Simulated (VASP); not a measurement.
# MgO (P-6m2) in VASP: a series of runs, part 3 of 3

VASP 6.6.1. The steps go on from the part before.

## (6) Single point, r2SCAN (biaxial strain +0.02, free axes at [0.0021])

File POSCAR:

```
MgO
1.0
    2.9619793196     -0.0000002910      0.0000000000
   -1.4809894078      2.5651494817      0.0000000000
    0.0000000000      0.0000000000      2.6562498554
Mg O
1 1
Direct
    0.0000000000      0.0000000000      0.0000000000
    0.3333333333      0.6666666667      0.5000000000
```

File INCAR.step1:

```
SYSTEM = MgO
  PREC = Accurate
  ENCUT = 520
  ISMEAR = 0
  SIGMA = 0.02
  LREAL = .FALSE.
  LASPH = .TRUE.
  NELM = 100
  NBANDS = 11
  GGA = PE
  ALGO = Normal
  EDIFF = 1E-4
  LWAVE = .TRUE.
  LCHARG = .FALSE.
```

File INCAR.step2:

```
SYSTEM = MgO
  PREC = Accurate
  ENCUT = 520
  EDIFF = 1E-7
  ISMEAR = 0
  SIGMA = 0.02
  LREAL = .FALSE.
  LASPH = .TRUE.
  NELM = 100
  ALGO = Normal
  ISIF = 2
  LWAVE = .FALSE.
  LCHARG = .FALSE.
  METAGGA = R2SCAN
  LMIXTAU = .TRUE.
  NBANDS = 11
  ISTART = 1
```

File KPOINTS:

```
Automatic mesh
0
G
  9 9 8
  0 0 0
```

Potentials or basis: VASP PAW PBE potentials, release 64 (Mg, O).

On the command line:

```bash
$ cat potpaw_PBE.64/Mg/POTCAR potpaw_PBE.64/O/POTCAR > POTCAR
$ cp INCAR.step1 INCAR
$ mpirun -np 1 vasp_std > vasp.out
$ cp INCAR.step2 INCAR
$ mpirun -np 1 vasp_std > vasp.out
```

OUTCAR:

```text
SYSTEM = MgO
   PREC = Accurate
   ENCUT = 520
   EDIFF = 1E-7
   ISMEAR = 0
   LREAL = .FALSE.
   LASPH = .TRUE.
   NELM = 100
   ISIF = 2
   METAGGA = R2SCAN
   ISTART = 1

 ion  position               nearest neighbor table
   1  0.000  0.000  0.000-   2 2.17   2 2.17   2 2.17   2 2.17   2 2.17   2 2.17
   2  0.333  0.667  0.500-   1 2.17   1 2.17   1 2.17   1 2.17   1 2.17   1 2.17

  LATTYP: Found a hexagonal cell.
 ALAT       =     2.9619793196
 C/A-ratio  =     0.8967820396

  Lattice vectors:

 A1 = (   2.9619793196,  -0.0000002910,   0.0000000000)
 A2 = (  -1.4809894078,   2.5651494817,   0.0000000000)
 A3 = (   0.0000000000,   0.0000000000,   2.6562498554)

Analysis of symmetry for initial positions (statically):
=====================================================================
 Subroutine PRICEL returns:
 Original cell was already a primitive cell.

 Routine SETGRP: Setting up the symmetry group for a
 hexagonal supercell.

 Subroutine GETGRP returns: Found 12 space group operations
 (whereof 12 operations were pure point group operations)
 out of a pool of 24 trial point group operations.

The static configuration has the point symmetry D_3h.

Analysis of symmetry for dynamics (positions and initial velocities):
=====================================================================
 Subroutine PRICEL returns:
 Original cell was already a primitive cell.

 Routine SETGRP: Setting up the symmetry group for a
 hexagonal supercell.

 Subroutine GETGRP returns: Found 12 space group operations
 (whereof 12 operations were pure point group operations)
 out of a pool of 24 trial point group operations.

The dynamic configuration has the point symmetry D_3h.

 Subroutine INISYM returns: Found 12 space group operations
 (whereof 12 operations are pure point group operations),
 and found     1 'primitive' translations

----------------------------------------------------------------------------------------

[... 116 lines left out ...]
   LORBIT       =      0    0 simple, 1 ext, 2 COOP (PROOUT), +10 PAW based schemes
   METAGGA = R2SCAN    functional components
   LHFCALC =     F    Hartree Fock is set to
   AEXX    =    0.0000 exact exchange contribution
   IVDW    =     0    specifies the selected vdW correction
   LEPSILON=     F    determine dielectric tensor
   LRPA    =     F    only Hartree local field effects (RPA)
 non-spin polarized calculation
 Gauss-broadening in eV      SIGMA  =   0.02
  energy-cutoff  :      520.00
  volume of cell :       20.18
 maximum number of plane-waves:       573
 NGX is ok and might be reduce to    24
   NGX = 11   NGY = 11   NGZ =  9

 number of electron       7.9999999 magnetization

 Free energy of the ion-electron system (eV)
  ---------------------------------------------------
  ext. energy  EPLUGINS =         0.00000000
  ---------------------------------------------------
  free energy    TOTEN  =       -15.38663246 eV

  energy without entropy =      -15.38663246  energy(sigma->0) =      -15.38663246

 E-fermi :   3.1351     XC(G=0): -11.1752

 val. band max:        3.0132498429   @ k =   0.3333   0.3333   0.0000
 cond. band min:       6.6121386506   @ k =   0.0000   0.0000   0.0000
 fundamental gap:      3.5988888077
 Fermi energy:         3.1351129223

 k-point     1 :       0.0000    0.0000    0.0000
  band No.  band energies     occupation
      1     -15.4773      2.00000
      2       2.1822      2.00000
      3       2.1822      2.00000
      4       2.6363      2.00000
      5       6.6121      0.00000
      6      15.8441      0.00000
      7      19.1512      0.00000
      8      19.1512      0.00000
      9      23.7729      0.00000
     10      25.3329      0.00000
     11      26.7667      0.00000
[... 309 lines left out ...]
 k-point    24 :       0.3333    0.3333    0.1250
  band No.  band energies     occupation
      1     -14.2910      2.00000
      2      -0.6666      2.00000
      3      -0.6601      2.00000
      4       2.3574      2.00000
      5      11.9239      0.00000
      6      15.1148      0.00000
      7      16.3480      0.00000
      8      21.2117      0.00000
      9      21.7710      0.00000
     10      25.2799      0.00000
     11      28.4580      0.00000

 [... further k-points ...]
[... 5 lines left out ...]
  --------------------------------------------------------------------------------------
  -------------------------------------------------------------------------------------
  Total       -1.1956966     -1.1956966     -0.1821989      0.0000000     -0.0000000      0.0000000
  in kB      -94.9222408    -94.9222408    -14.4641464      0.0000000     -0.0000000      0.0000000
  external PRESSURE =     -68.1028760 kB  Pullay stress =       0.0000000 kB

 VOLUME and BASIS-vectors are now :
 -----------------------------------------------------------------------------
  energy-cutoff  :      520.00
  volume of cell :       20.18
      direct lattice vectors                 reciprocal lattice vectors
     2.961979320 -0.000000291  0.000000000     0.337612099  0.194920392  0.000000000
    -1.480989408  2.565149482  0.000000000     0.000000038  0.389840851  0.000000000
     0.000000000  0.000000000  2.656249855     0.000000000  0.000000000  0.376470609

 POSITION                                       TOTAL-FORCE (eV/Angst)
 -----------------------------------------------------------------------------------
      0.00000      0.00000      0.00000        -0.000000      0.000000      0.000000
      0.00000      1.71010      1.32812         0.000000     -0.000000      0.000000
 -----------------------------------------------------------------------------------
    total drift:                                0.000000     -0.000000     -0.000000

  FREE ENERGIE OF THE ION-ELECTRON SYSTEM (eV)
  ---------------------------------------------------
  free  energy   TOTEN  =       -15.3866324634 eV

  energy  without entropy=      -15.3866324634  energy(sigma->0) =      -15.38663246
```

OUTCAR.step1:

```text
SYSTEM = MgO
   PREC = Accurate
   ENCUT = 520
   ISMEAR = 0
   LREAL = .FALSE.
   LASPH = .TRUE.
[... 560 lines left out ...]
      0.00000      0.00000      0.00000        -0.000000      0.000000      0.000000
      0.00000      1.71010      1.32812         0.000000     -0.000000      0.000000
 -----------------------------------------------------------------------------------
    total drift:                                0.000000     -0.000000     -0.000000

  FREE ENERGIE OF THE ION-ELECTRON SYSTEM (eV)
  ---------------------------------------------------
  free  energy   TOTEN  =       -11.2235778917 eV

  energy  without entropy=      -11.2235778917  energy(sigma->0) =      -11.22357789
```

It took 41 s on 1 thread of Intel Xeon Platinum 8488C (Sapphire Rapids), shared host; peak memory 0.14 GiB.

What came out:

| Property | Result |
| --- | --- |
| Free energy | -15.3866 eV |
| Pressure | -6.8 GPa |
| Band gap on the k mesh | 3.60 eV, indirect (least direct gap 3.98 eV) |

Stress tensor (GPa, compression positive):
```
-9.49  0.00  0.00
 0.00 -9.49  0.00
 0.00  0.00 -1.45
```

Caveat: the PAW data sets were made with another functional, which shifts forces and pressure a little; an odd mesh through Γ misses points on the zone boundary, where band edges often lie.

## (7) The runs side by side

| cell | k mesh | smearing | gap on the mesh (eV) | pressure (GPa) |
| --- | --- | --- | --- | --- |
| P-6m2, 10.02 Å³/atom | 9 × 9 × 6 | gaussian 0.1 eV | 3.76 | -6.3 |
| biaxial strain -0.02, free axes at [-0.00205] | 9 × 9 × 8 | gaussian 0.02 eV | 4.39 | 5.2 |
| P-6m2, 9.68 Å³/atom | 9 × 9 × 8 | gaussian 0.02 eV | 4.03 | -1.4 |
| biaxial strain +0.015, free axes at [0.00128] | 9 × 9 × 8 | gaussian 0.02 eV | 3.71 | -5.5 |
| biaxial strain +0.02, free axes at [0.0021] | 9 × 9 × 8 | gaussian 0.02 eV | 3.60 | -6.8 |

Alike in all rows: task single point; level r2SCAN; potentials or basis VASP PAW PBE potentials, release 64 (Mg, O); no spin polarisation; cutoff (eV) 520.

Caveats: the PAW data sets were made with another functional, which shifts forces and pressure a little; an odd mesh through Γ misses points on the zone boundary, where band edges often lie.

Absolute energies hang on the potentials; compare differences alone.
